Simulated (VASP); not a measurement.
# LuSe (Fm-3m) in VASP: notebook, part 2 of 2

VASP 6.6.1. Earlier steps stand in the parts before.

### 5 Single point, PBEsol (22.97 Å³/atom)

This run uses another cell than the first one, of 22.97 Å³/atom.

INCAR reads:

```
SYSTEM = LuSe
ALGO = Normal ; EDIFF = 1E-7
ENCUT = 520 ; GGA = PS
ISIF = 2 ; ISMEAR = -1
LASPH = .TRUE. ; LCHARG = .FALSE.
LREAL = .FALSE. ; LWAVE = .FALSE.
NBANDS = 22 ; NELM = 60
PREC = Accurate ; SIGMA = 0.02
```

KPOINTS reads:

```
k-points
0
G
  9 9 9
  0 0 0
```

POSCAR reads:

```
LuSe
1.0
    0.0000000000      2.8426805489      2.8426805489
    2.8426805489      0.0000000000      2.8426805489
    2.8426805489      2.8426805489      0.0000000000
Lu Se
1 1
Direct
    0.0000000000      0.0000000000      0.0000000000
    0.5000000000      0.5000000000      0.5000000000
```

Potentials or basis: VASP PAW PBE potentials, release 64 (Lu, Se).

The run is started by

```sh
> cat potpaw_PBE.64/Lu/POTCAR potpaw_PBE.64/Se/POTCAR > POTCAR
> mpirun -np 1 vasp_std > vasp.out
```

OUTCAR:

```text
SYSTEM = LuSe
   EDIFF = 1E-7
   ENCUT = 520
   GGA = PS
   ISIF = 2
   ISMEAR = -1
   LASPH = .TRUE.
   LREAL = .FALSE.
   NELM = 60
   PREC = Accurate

 ion  position               nearest neighbor table
   1  0.000  0.000  0.000-   2 2.84   2 2.84   2 2.84   2 2.84   2 2.84   2 2.84
   2  0.500  0.500  0.500-   1 2.84   1 2.84   1 2.84   1 2.84   1 2.84   1 2.84

  LATTYP: Found a face centered cubic cell.
 ALAT       =     5.6853610978

  Lattice vectors:

 A1 = (   0.0000000000,   2.8426805489,   2.8426805489)
 A2 = (   2.8426805489,   0.0000000000,   2.8426805489)
 A3 = (   2.8426805489,   2.8426805489,   0.0000000000)

Analysis of symmetry for initial positions (statically):
=====================================================================
 Subroutine PRICEL returns:
 Original cell was already a primitive cell.

 Routine SETGRP: Setting up the symmetry group for a
 face centered cubic supercell.

 Subroutine GETGRP returns: Found 48 space group operations
 (whereof 48 operations were pure point group operations)
 out of a pool of 48 trial point group operations.

The static configuration has the point symmetry O_h .

[... 157 lines left out ...]

  energy without entropy =      -11.98503417  energy(sigma->0) =      -11.98617666

 E-fermi :   5.3831     XC(G=0): -10.9572

 val. band max:        5.3379288690   @ k =   0.2222   0.0000   0.0000
 cond. band min:       5.3919442590   @ k =   0.4444   0.2222   0.1111
 fundamental gap:      0.0540153900
 Fermi energy:         5.3830999297

 k-point     1 :       0.0000    0.0000    0.0000
  band No.  band energies     occupation
      1     -52.1453      2.00000
      2     -22.7977      2.00000
      3     -22.7977      2.00000
      4     -22.7977      2.00000
      5     -10.2665      2.00000
      6      -0.9717      2.00000
[... 589 lines left out ...]
     21       9.1083      0.00000
     22      13.0956      0.00000

 [... further k-points ...]

------------------------ aborting loop because EDIFF is reached ----------------------------------------

  FORCE on cell =-STRESS in cart. coord.  units (eV):
  Direction    XX          YY          ZZ          XY          YZ          ZX
  --------------------------------------------------------------------------------------
  -------------------------------------------------------------------------------------
  Total       -1.5050207     -1.5050207     -1.5050207      0.0000000      0.0000000     -0.0000000
  in kB      -52.4854448    -52.4854448    -52.4854448      0.0000000      0.0000000     -0.0000000
  external PRESSURE =     -52.4854448 kB  Pullay stress =       0.0000000 kB

 VOLUME and BASIS-vectors are now :
 -----------------------------------------------------------------------------
  energy-cutoff  :      520.00
  volume of cell :       45.94
      direct lattice vectors                 reciprocal lattice vectors
     0.000000000  2.842680549  2.842680549    -0.175890323  0.175890323  0.175890323
     2.842680549  0.000000000  2.842680549     0.175890323 -0.175890323  0.175890323
     2.842680549  2.842680549  0.000000000     0.175890323  0.175890323 -0.175890323

 POSITION                                       TOTAL-FORCE (eV/Angst)
 -----------------------------------------------------------------------------------
      0.00000      0.00000      0.00000         0.000000      0.000000     -0.000000
      2.84268      2.84268      2.84268        -0.000000     -0.000000      0.000000
 -----------------------------------------------------------------------------------
    total drift:                               -0.000000      0.000000      0.000000

  FREE ENERGIE OF THE ION-ELECTRON SYSTEM (eV)
  ---------------------------------------------------
  free  energy   TOTEN  =       -11.9873191509 eV

  energy  without entropy=      -11.9850341738  energy(sigma->0) =      -11.98617666
```

OSZICAR:

```text
N       E                     dE             d eps       ncg     rms          rms(c)
DAV:   1     0.148287729749E+03    0.14829E+03   -0.12493E+04  2050   0.446E+03
DAV:   2     0.149580129755E+01   -0.14679E+03   -0.13939E+03  1700   0.495E+02
DAV:   3    -0.116458029554E+02   -0.13142E+02   -0.12881E+02  1798   0.912E+01
DAV:   4    -0.121677879148E+02   -0.52198E+00   -0.51915E+00  2122   0.166E+01
DAV:   5    -0.121830053043E+02   -0.15217E-01   -0.15213E-01  1984   0.273E+00    0.627E+00
DAV:   6    -0.120162186492E+02    0.16679E+00   -0.33669E-01  2494   0.285E+01    0.344E+00
DAV:   7    -0.119907815576E+02    0.25437E-01   -0.18652E-01  2370   0.468E+00    0.853E-01
DAV:   8    -0.119872564401E+02    0.35251E-02   -0.20674E-02  2494   0.303E+00    0.120E-01
DAV:   9    -0.119872565262E+02   -0.86138E-07   -0.19152E-03  2464   0.883E-01    0.757E-02
DAV:  10    -0.119873196053E+02   -0.63079E-04   -0.29651E-04  2432   0.233E-01    0.207E-02
DAV:  11    -0.119873190457E+02    0.55955E-06   -0.27563E-05  2562   0.775E-02    0.523E-03
DAV:  12    -0.119873192416E+02   -0.19586E-06   -0.37864E-06  1850   0.125E-02    0.153E-03
DAV:  13    -0.119873191509E+02    0.90717E-07   -0.15384E-07  1772   0.615E-03
   1 F= -.11987319E+02 E0= -.11986177E+02  d E =-.228498E-02
```

Run time: 44 s. Hardware: 1 thread of Intel Xeon Platinum 8259CL at 2.50GHz (Skylake/Cascade Lake), shared host; peak memory 0.2 GiB.

Results:

```
Free energy            : -11.9873 eV
Pressure               : -5.2 GPa
Band gap on the k mesh : zero (an odd number of electrons rules out a gap without spin polarisation)
```

Levels at points of the mesh, in eV from the Fermi level:
```csv
k point,band 12,band 13,band 14,band 15,band 16,band 17,band 18,band 19,band 20,band 21
"(0.00, 0.00, 0.00)",-6.21,-3.03,-3.03,-3.03,-0.21,-0.21,-0.21,-0.20,0.63,0.63
```

Caveat: the cell stands under tension; the PAW data sets were made with another functional, which shifts forces and pressure a little; spin-orbit coupling is left out, which moves the levels of the heavy elements; an odd number of electrons without spin polarisation forces a metal; a magnetic or distorted state may lie lower.

### 6 Overview

```csv
cell,gap on the mesh (eV),pressure (GPa)
"a = 3.956 Å, angles 60.0°, 2 atoms",none,-1.7
"a = 3.969 Å, angles 60.0°, 2 atoms",none,-2.4
"a = 3.995 Å, angles 60.0°, 2 atoms",none,-3.9
"a = 4.020 Å, angles 60.0°, 2 atoms",none,-5.2
```

Alike in all rows: task single point; level PBEsol; potentials or basis VASP PAW PBE potentials, release 64 (Lu, Se); no spin polarisation; k mesh 9 × 9 × 9; cutoff (eV) 520; smearing fermi-dirac 0.02 eV.

Caveats: the PAW data sets were made with another functional, which shifts forces and pressure a little; spin-orbit coupling is left out, which moves the levels of the heavy elements; an odd number of electrons without spin polarisation forces a metal; a magnetic or distorted state may lie lower; the cell stands under tension (at least some runs).

Total energies depend on the potentials used, so only differences within one code and one set of settings carry meaning.

The gap in the log of VASP goes by the Fermi energy; the results here count the filled bands.